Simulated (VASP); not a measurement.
# MgH2 in VASP: notebook

MgH2 is run at these levels: HSE06; tasks: single point.

Program: VASP 6.6.1. These are calculated values, not measurements. Logs are shortened: lines on timing, memory, paths and dates and some standing lists are left out, and cuts for length are marked.

**1. The cell of the first run**

It takes space group P4_2/mnm (No. 136, tetragonal). The conventional cell has a = 4.517 Å, b = 4.517 Å, c = 2.990 Å, α = 90.00°, β = 90.00°, γ = 90.00°. Mg (site symmetry mmm) has 6 H at 1.94 to 1.95 Å within 2.6 Å. Within 2.6 Å of H (site symmetry m2m) lie 3 Mg at 1.94 to 1.95 Å and 1 H at 2.50 Å.

**2. Single point, HSE06 (uniaxial z strain -1.0%)**

File POSCAR:

```
MgH2
1.0
    4.5168000000      0.0000000000      0.0000000000
    0.0000000000      4.5168000000      0.0000000000
    0.0000000000      0.0000000000      2.9902950000
Mg H
2 4
Direct
    0.0000000000      0.0000000000      0.0000000000
    0.5000000000      0.5000000000      0.5000000000
    0.3041511013      0.3041511013      0.0000000000
    0.1958488987      0.8041511013      0.5000000000
    0.6958488987      0.6958488987      0.0000000000
    0.8041511013      0.1958488987      0.5000000000
```

File INCAR.step1:

```
ALGO = Normal
EDIFF = 1E-5
ENCUT = 520
GGA = PE
ISIF = 2
ISMEAR = 0
LASPH = T
LCHARG = F
LREAL = F
LUSENCCL = F
LWAVE = T
NBANDS = 13
NELM = 60
PREC = Accurate
SIGMA = 0.01
```

File INCAR.step2:

```
ALGO = Normal
EDIFF = 1E-6
ENCUT = 520
GGA = PE
HFSCREEN = 0.2079
ISIF = 2
ISMEAR = 0
ISTART = 1
LASPH = T
LCHARG = F
LHFCALC = T
LREAL = F
LUSENCCL = F
LWAVE = F
NBANDS = 13
NELM = 60
PREC = Accurate
PRECFOCK = Fast
SIGMA = 0.01
```

File KPOINTS:

```
k-points
0
Gamma
  4 4 4
```

Potentials or basis: VASP PAW PBE potentials, release 64 (Mg, H).

Command:

```console
cat potpaw_PBE.64/Mg/POTCAR potpaw_PBE.64/H/POTCAR > POTCAR
cp INCAR.step1 INCAR
mpirun -np 1 vasp_std > vasp.out
cp INCAR.step2 INCAR
mpirun -np 1 vasp_std > vasp.out
```

OUTCAR:

```text
EDIFF = 1E-6
   ENCUT = 520
   GGA = PE
   HFSCREEN = 0.2079
   ISIF = 2
   ISMEAR = 0
   ISTART = 1
   LASPH = T
   LHFCALC = T
   LREAL = F
   NELM = 60
   PREC = Accurate
   PRECFOCK = Fast

 ion  position               nearest neighbor table
   1  0.000  0.000  0.000-   3 1.94   5 1.94   4 1.95   6 1.95   4 1.95   6 1.95   2 3.53   2 3.53
                             2 3.53   2 3.53   2 3.53   2 3.53   2 3.53   2 3.53
   2  0.500  0.500  0.500-   4 1.94   6 1.94   5 1.95   3 1.95   3 1.95   5 1.95   1 3.53   1 3.53
                             1 3.53   1 3.53   1 3.53   1 3.53   1 3.53   1 3.53
   3  0.304  0.304  0.000-   1 1.94   2 1.95   2 1.95
   4  0.196  0.804  0.500-   2 1.94   1 1.95   1 1.95
   5  0.696  0.696  0.000-   1 1.94   2 1.95   2 1.95
   6  0.804  0.196  0.500-   2 1.94   1 1.95   1 1.95

  LATTYP: Found a simple tetragonal cell.
 ALAT       =     4.5168000000
 C/A-ratio  =     0.6620383900

  Lattice vectors:

 A1 = (   4.5168000000,   0.0000000000,   0.0000000000)
 A2 = (   0.0000000000,   4.5168000000,   0.0000000000)
 A3 = (   0.0000000000,   0.0000000000,   2.9902950000)

Analysis of symmetry for initial positions (statically):
=====================================================================
 Subroutine PRICEL returns:
 Original cell was already a primitive cell.

 Routine SETGRP: Setting up the symmetry group for a
 simple tetragonal supercell.

 Subroutine GETGRP returns: Found 16 space group operations
 (whereof  8 operations were pure point group operations)
 out of a pool of 16 trial point group operations.

The static configuration has the point symmetry D_2h.
 The point group associated with its full space group is D_4h.

Analysis of symmetry for dynamics (positions and initial velocities):
=====================================================================
 Subroutine PRICEL returns:
 Original cell was already a primitive cell.

 Routine SETGRP: Setting up the symmetry group for a
 simple tetragonal supercell.

 Subroutine GETGRP returns: Found 16 space group operations
 (whereof  8 operations were pure point group operations)
 out of a pool of 16 trial point group operations.

The dynamic configuration has the point symmetry D_2h.
 The point group associated with its full space group is D_4h.

 Subroutine INISYM returns: Found 16 space group operations
 (whereof  8 operations are pure point group operations),
 and found     1 'primitive' translations

----------------------------------------------------------------------------------------

                                     Primitive cell

  volume of cell :      61.0065

  direct lattice vectors                    reciprocal lattice vectors
     4.516800000  0.000000000  0.000000000     0.221395678  0.000000000  0.000000000
     0.000000000  4.516800000  0.000000000     0.000000000  0.221395678  0.000000000
     0.000000000  0.000000000  2.990295000     0.000000000  0.000000000  0.334415166

  length of vectors
     4.516800000  4.516800000  2.990295000     0.221395678  0.221395678  0.334415166

  position of ions in fractional coordinates (direct lattice)
     0.000000000  0.000000000  0.000000000
     0.500000000  0.500000000  0.500000000
     0.304151101  0.304151101  0.000000000
     0.195848899  0.804151101  0.500000000
     0.695848899  0.695848899  0.000000000
     0.804151101  0.195848899  0.500000000

  ion indices of the primitive-cell ions
   primitive index   ion index
                 1           1
                 2           2
                 3           3
                 4           4
                 5           5
                 6           6

----------------------------------------------------------------------------------------

 KPOINTS: k-points

Automatic generation of k-mesh.
 Grid dimensions read from file:
 generate k-points for:    4    4    4

 Generating k-lattice:

  Cartesian coordinates                     Fractional coordinates (reciprocal lattice)
     0.055348920  0.000000000  0.000000000     0.250000000  0.000000000  0.000000000
     0.000000000  0.055348920  0.000000000     0.000000000  0.250000000  0.000000000
     0.000000000  0.000000000  0.083603792     0.000000000  0.000000000  0.250000000

  Length of vectors
     0.055348920  0.055348920  0.083603792

  Shift w.r.t. Gamma in fractional coordinates (k-lattice)
     0.000000000  0.000000000  0.000000000

 Subroutine IBZKPT returns following result:
 ===========================================

 Found     18 irreducible k-points:

 Following reciprocal coordinates:
            Coordinates               Weight
  0.000000  0.000000  0.000000      1.000000
  0.250000  0.000000  0.000000      4.000000
  0.500000  0.000000  0.000000      2.000000
  0.250000  0.250000  0.000000      4.000000
  0.500000  0.250000  0.000000      4.000000
  0.500000  0.500000  0.000000      1.000000
[... 10 lines left out ...]
  0.500000  0.250000  0.500000      4.000000
  0.500000  0.500000  0.500000      1.000000
   k-points           NKPTS =     18   k-points in BZ     NKDIM =     64   number of bands    NBANDS=     13
   number of dos      NEDOS =    301   number of ions     NIONS =      6
   total plane-waves  NPLWV =  31104
   dimension x,y,z NGX =    36 NGY =   36 NGZ =   24
   dimension x,y,z NGXF=    72 NGYF=   72 NGZF=   48
   ions per type =               2   4
   NGX,Y,Z   is equivalent  to a cutoff of  13.25, 13.25, 13.34 a.u.
   NGXF,Y,Z  is equivalent  to a cutoff of  26.50, 26.50, 26.69 a.u.
 SYSTEM =  unknown system
   PREC   = accura    normal or accurate (medium, high low for compatibility)
   ISTART =      1    job   : 0-new  1-cont  2-samecut
   ICHARG =      0    charge: 1-file 2-atom 10-const
   ISPIN  =      1    spin polarized calculation?
   LNONCOLLINEAR =      F non collinear calculations
   LSORBIT =      F    spin-orbit coupling
   LASPH  =      T    aspherical Exc in radial PAW
   ENCUT  =  520.0 eV  38.22 Ry    6.18 a.u.   8.40  8.40  5.56*2*pi/ulx,y,z
   NELM   =     60;   NELMIN=  2; NELMDL=  0     # of ELM steps
   EDIFF  = 0.1E-05   stopping-criterion for ELM
   LREAL  =      F    real-space projection
   EDIFFG = 0.1E-04   stopping-criterion for IOM
   NSW    =      0    number of steps for IOM
   IBRION =     -1    ionic relax: 0-MD 1-quasi-New 2-CG
   NFREE  =      0    steps in history (QN), initial steepest desc. (CG)
   ISIF   =      2    stress and relaxation
   ISYM   =      3    0-nonsym 1-usesym 2-fastsym
   POTIM  = 0.5000    time-step for ionic-motion
   TEBEG  =    0.0;   TEEND  =   0.0 temperature during run
   PSTRESS=    0.0 pullay stress
   NELECT =       8.0000    total number of electrons
   NUPDOWN=      -1.0000    fix difference up-down
   EMIN   =  10.00;   EMAX   =-10.00  energy-range for DOS
   EFERMI =   0.00;   METHOD = LEGACY
   ISMEAR =     0;   SIGMA  =   0.01  broadening in eV -4-tet -1-fermi 0-gaus
   EFERMI_NEDOS =   21; number of points for ismear=-14 and -15
   IALGO  =     38    algorithm
   IMIX   =      1    mixing-type and parameters
     AMIX     =   0.40;   BMIX     =  1.00
     AMIX_MAG =   1.60;   BMIX_MAG =  1.00
  volume/ion in A,a.u.               =      10.17        68.62
  Fermi-wavevector in a.u.,A,eV,Ry     =   0.831725  1.571732  9.412046  0.691766
  Thomas-Fermi vector in A             =   1.944660
   LORBIT       =      0    0 simple, 1 ext, 2 COOP (PROOUT), +10 PAW based schemes
   GGA     = PE    functional components
   LHFCALC =     T    Hartree Fock is set to
   PRECFOCK=fast      Normal, Fast or Accurate (Low or Medium for compatibility)
   ENCUT4O =  -1.0   cutoff for four orbital integrals eV
   NKREDX  =     1    reduce k-point grid by
   NKREDY  =     1    reduce k-point grid by
   NKREDZ  =     1    reduce k-point grid by
   AEXX    =    0.2500 exact exchange contribution
   HFSCREEN=    0.2079 screening length (either q_TF or 0.3 A-1)
   HFSCREENC=   0.2079 screening length for correlation (either q_TF or 0.3 A-1)
   ENCUTFOCK=  -1.0 apply spherical cutoff to Coloumb kernel
   IVDW    =     0    specifies the selected vdW correction
   LEPSILON=     F    determine dielectric tensor
   LRPA    =     F    only Hartree local field effects (RPA)
 non-spin polarized calculation
 Gauss-broadening in eV      SIGMA  =   0.01
  energy-cutoff  :      520.00
  volume of cell :       61.01
 maximum number of plane-waves:      1660
 NGX is ok and might be reduce to    36
  NGX = 24; NGY = 24; NGZ = 14

 number of electron       8.0000003 magnetization

 Free energy of the ion-electron system (eV)
  ---------------------------------------------------
  ext. energy  EPLUGINS =         0.00000000
  ---------------------------------------------------
  free energy    TOTEN  =       -20.01471474 eV

  energy without entropy =      -20.01471474  energy(sigma->0) =      -20.01471474

 E-fermi :  -1.3462     XC(G=0):  -7.0625

 val. band max:       -1.3912318162   @ k =   0.2500   0.0000   0.0000
 cond. band min:       3.6605626080   @ k =   0.5000   0.5000   0.5000
 fundamental gap:      5.0517944243
 Fermi energy:        -1.3461862222

 k-point     1 :       0.0000    0.0000    0.0000
  band No.  band energies     occupation
      1      -8.4358      2.00000
      2      -2.9759      2.00000
      3      -2.9759      2.00000
      4      -1.7740      2.00000
      5       4.4002      0.00000
      6       4.7792      0.00000
      7       9.0777      0.00000
      8       9.0777      0.00000
      9      10.9735      0.00000
     10      11.5806      0.00000
     11      12.4443      0.00000
     12      15.4750      0.00000
     13      15.4751      0.00000

 k-point     2 :       0.2500    0.0000    0.0000
  band No.  band energies     occupation
      1      -7.9780      2.00000
      2      -4.6280      2.00000
      3      -2.6757      2.00000
      4      -1.3912      2.00000
      5       4.4331      0.00000
      6       6.2271      0.00000
      7       6.9832      0.00000
      8      10.1629      0.00000
      9      11.9798      0.00000
     10      13.2286      0.00000
     11      13.5664      0.00000
[... 243 lines left out ...]
 k-point    18 :       0.5000    0.5000    0.5000
  band No.  band energies     occupation
      1      -3.3920      2.00000
      2      -3.3920      2.00000
      3      -2.3600      2.00000
      4      -2.3600      2.00000
      5       3.6606      0.00000
      6       3.6606      0.00000
      7       3.9259      0.00000
      8       3.9259      0.00000
      9      13.1851      0.00000
     10      13.1851      0.00000
     11      14.4679      0.00000
     12      14.4679      0.00000
     13      16.3966      0.00000

------------------------ aborting loop because EDIFF is reached ----------------------------------------

  FORCE on cell =-STRESS in cart. coord.  units (eV):
  Direction    XX          YY          ZZ          XY          YZ          ZX
  --------------------------------------------------------------------------------------
  -------------------------------------------------------------------------------------
  Total       -0.3215531     -0.3215531     -0.1706682     -0.0000000      0.0000000      0.0000000
  in kB       -8.4447637     -8.4447637     -4.4821605     -0.0000000      0.0000000      0.0000000
  external PRESSURE =      -7.1238959 kB  Pullay stress =       0.0000000 kB

 VOLUME and BASIS-vectors are now :
 -----------------------------------------------------------------------------
  energy-cutoff  :      520.00
  volume of cell :       61.01
      direct lattice vectors                 reciprocal lattice vectors
     4.516800000  0.000000000  0.000000000     0.221395678  0.000000000  0.000000000
     0.000000000  4.516800000  0.000000000     0.000000000  0.221395678  0.000000000
     0.000000000  0.000000000  2.990295000     0.000000000  0.000000000  0.334415166

 POSITION                                       TOTAL-FORCE (eV/Angst)
 -----------------------------------------------------------------------------------
      0.00000      0.00000      0.00000         0.000000     -0.000000     -0.000000
      2.25840      2.25840      1.49515         0.000000     -0.000000     -0.000000
      1.37379      1.37379      0.00000         0.010073      0.010073     -0.000000
      0.88461      3.63219      1.49515        -0.010073      0.010073     -0.000000
      3.14301      3.14301      0.00000        -0.010073     -0.010073     -0.000000
      3.63219      0.88461      1.49515         0.010073     -0.010073      0.000000
 -----------------------------------------------------------------------------------
    total drift:                               -0.000613     -0.000631      0.000050

  FREE ENERGIE OF THE ION-ELECTRON SYSTEM (eV)
  ---------------------------------------------------
  free  energy   TOTEN  =       -20.0147147380 eV

  energy  without entropy=      -20.0147147380  energy(sigma->0) =      -20.01471474
```

It took 7.1 min on 1 × NVIDIA H100 80GB with 1 thread of AMD EPYC 7R13 (Zen 3), shared host; peak memory 1.2 GiB.

Results:

```yaml
Free_energy: -20.0147 eV
Pressure: -0.7 GPa
Largest_force: 0.014 eV/Å
Band_gap_on_the_k_mesh: 5.05 eV (least direct gap 5.82 eV)
```

Forces on the atoms (eV/Å):
```
Mg   0.000  0.000  0.000
Mg   0.000  0.000  0.000
H    0.010  0.010  0.000
H   -0.010  0.010  0.000
H   -0.010 -0.010  0.000
H    0.010 -0.010  0.000
```

Caveat: the k points lie up to 0.53 Å⁻¹ apart; the cell differs from its parent crystal (uniaxial z strain -1.0%); the PAW data sets were made with another functional, which shifts forces and pressure a little. A k mesh can miss the band edges.

**3. Single point, HSE06 (uniaxial x strain +2.0%)**

File POSCAR:

```
MgH2
1.0
    4.6071360000      0.0000000000      0.0000000000
    0.0000000000      4.5168000000      0.0000000000
    0.0000000000      0.0000000000      3.0205000000
Mg H
2 4
Direct
    0.0000000000      0.0000000000      0.0000000000
    0.5000000000      0.5000000000      0.5000000000
    0.3058165662      0.3033780988      0.0000000000
    0.1941834338      0.8033780988      0.5000000000
    0.6941834338      0.6966219012      0.0000000000
    0.8058165662      0.1966219012      0.5000000000
```

File INCAR.step1:

```
  ALGO = Normal
  EDIFF = 1E-5
  ENCUT = 520
  GGA = PE
  ISIF = 2
  ISMEAR = 0
  LASPH = T
  LCHARG = F
  LREAL = F
  LUSENCCL = F
  LWAVE = T
  NBANDS = 13
  NELM = 100
  PREC = Accurate
  SIGMA = 0.01
```

File INCAR.step2:

```
  ALGO = Normal
  EDIFF = 1E-7
  ENCUT = 520
  GGA = PE
  HFSCREEN = 0.2079
  ISIF = 2
  ISMEAR = 0
  ISTART = 1
  LASPH = T
  LCHARG = F
  LHFCALC = T
  LREAL = F
  LUSENCCL = F
  LWAVE = F
  NBANDS = 13
  NELM = 100
  PREC = Accurate
  PRECFOCK = Fast
  SIGMA = 0.01
```

KPOINTS is that of step 2.

Potentials or basis: VASP PAW PBE potentials, release 64 (Mg, H).

Command:

```console
cat potpaw_PBE.64/Mg/POTCAR potpaw_PBE.64/H/POTCAR > POTCAR
cp INCAR.step1 INCAR
mpirun -np 1 vasp_std > vasp.out
cp INCAR.step2 INCAR
mpirun -np 1 vasp_std > vasp.out
```

OUTCAR:

```text
EDIFF = 1E-7
   ENCUT = 520
   GGA = PE
   HFSCREEN = 0.2079
   ISIF = 2
   ISMEAR = 0
   ISTART = 1
   LASPH = T
   LHFCALC = T
   LREAL = F
   NELM = 100
   PREC = Accurate
   PRECFOCK = Fast

 ion  position               nearest neighbor table
   1  0.000  0.000  0.000-   3 1.97   5 1.97   4 1.97   6 1.97   4 1.97   6 1.97   2 3.56   2 3.56
                             2 3.56   2 3.56   2 3.56   2 3.56   2 3.56   2 3.56
   2  0.500  0.500  0.500-   4 1.97   6 1.97   5 1.97   3 1.97   3 1.97   5 1.97   1 3.56   1 3.56
[... 608 lines left out ...]
  -------------------------------------------------------------------------------------
  Total       -0.9940745     -0.6738728     -0.9044060      0.0000000      0.0000000      0.0000000
  in kB      -25.3389602    -17.1770177    -23.0533093      0.0000000      0.0000000      0.0000000
  external PRESSURE =     -21.8564290 kB  Pullay stress =       0.0000000 kB

 VOLUME and BASIS-vectors are now :
 -----------------------------------------------------------------------------
  energy-cutoff  :      520.00
  volume of cell :       62.86
      direct lattice vectors                 reciprocal lattice vectors
     4.607136000  0.000000000  0.000000000     0.217054587  0.000000000  0.000000000
     0.000000000  4.516800000  0.000000000     0.000000000  0.221395678  0.000000000
     0.000000000  0.000000000  3.020500000     0.000000000  0.000000000  0.331071015

 POSITION                                       TOTAL-FORCE (eV/Angst)
 -----------------------------------------------------------------------------------
      0.00000      0.00000      0.00000         0.000000      0.000000      0.000000
      2.30357      2.25840      1.51025         0.000000      0.000000      0.000000
      1.40894      1.37030      0.00000         0.008953      0.004578      0.000000
      0.89463      3.62870      1.51025        -0.008953      0.004578      0.000000
      3.19820      3.14650      0.00000        -0.008953     -0.004578     -0.000000
      3.71251      0.88810      1.51025         0.008953     -0.004578      0.000000
 -----------------------------------------------------------------------------------
    total drift:                                0.000093      0.000021     -0.000011

  FREE ENERGIE OF THE ION-ELECTRON SYSTEM (eV)
  ---------------------------------------------------
  free  energy   TOTEN  =       -19.9977336440 eV

  energy  without entropy=      -19.9977336440  energy(sigma->0) =      -19.99773364
```

OUTCAR.step1:

```text
EDIFF = 1E-5
   ENCUT = 520
   GGA = PE
   ISIF = 2
[... 628 lines left out ...]
      1.40894      1.37030      0.00000         0.001367     -0.002976      0.000000
      0.89463      3.62870      1.51025        -0.001367     -0.002976     -0.000000
      3.19820      3.14650      0.00000        -0.001367      0.002976      0.000000
      3.71251      0.88810      1.51025         0.001367      0.002976      0.000000
 -----------------------------------------------------------------------------------
    total drift:                                0.000000     -0.000000      0.000000

  FREE ENERGIE OF THE ION-ELECTRON SYSTEM (eV)
  ---------------------------------------------------
  free  energy   TOTEN  =       -17.6462868009 eV

  energy  without entropy=      -17.6462868009  energy(sigma->0) =      -17.64628680
```

Wall time 10 min (1 × NVIDIA H100 80GB with 1 thread of AMD EPYC 7R13 (Zen 3), shared host); peak memory 1.2 GiB.

What came out:

- Free energy: -19.9977 eV
- Pressure: -2.2 GPa
- Largest force: 0.010 eV/Å
- Band gap on the k mesh: 4.93 eV (least direct gap 5.71 eV)

Forces in eV/Å, atoms in the order of the input:
```
Mg   0.000  0.000  0.000
Mg   0.000  0.000  0.000
H    0.009  0.005  0.000
H   -0.009  0.005  0.000
H   -0.009 -0.005  0.000
H    0.009 -0.005  0.000
```

Levels at points of the mesh, in eV from the valence-band top:
```tsv
k point	band 1	band 2	band 3	band 4	band 5	band 6	band 7	band 8
(0.00, 0.00, 0.00)	-6.91	-1.67	-1.45	-0.42	5.78	6.07	10.26	10.32
(0.50, 0.00, 0.00)	-5.19	-5.19	-0.47	-0.47	6.48	6.48	11.08	11.08
(0.00, 0.50, 0.00)	-5.12	-5.12	-0.61	-0.61	6.29	6.29	11.47	11.47
(0.50, 0.50, 0.00)	-4.00	-4.00	-2.87	-2.87	10.29	10.29	10.36	10.36
(0.00, 0.00, 0.50)	-3.14	-3.14	-0.05	-0.05	7.42	7.42	7.99	7.99
(0.50, 0.00, 0.50)	-2.40	-2.40	-1.04	-1.04	6.29	6.29	8.06	8.06
(0.00, 0.50, 0.50)	-2.35	-2.35	-1.03	-1.03	6.24	6.24	7.87	7.87
(0.50, 0.50, 0.50)	-1.99	-1.99	-0.94	-0.94	4.93	4.93	5.29	5.29
```

Caveat: the k points lie up to 0.52 Å⁻¹ apart; the cell differs from its parent crystal (uniaxial x strain +2.0%); the PAW data sets were made with another functional, which shifts forces and pressure a little.
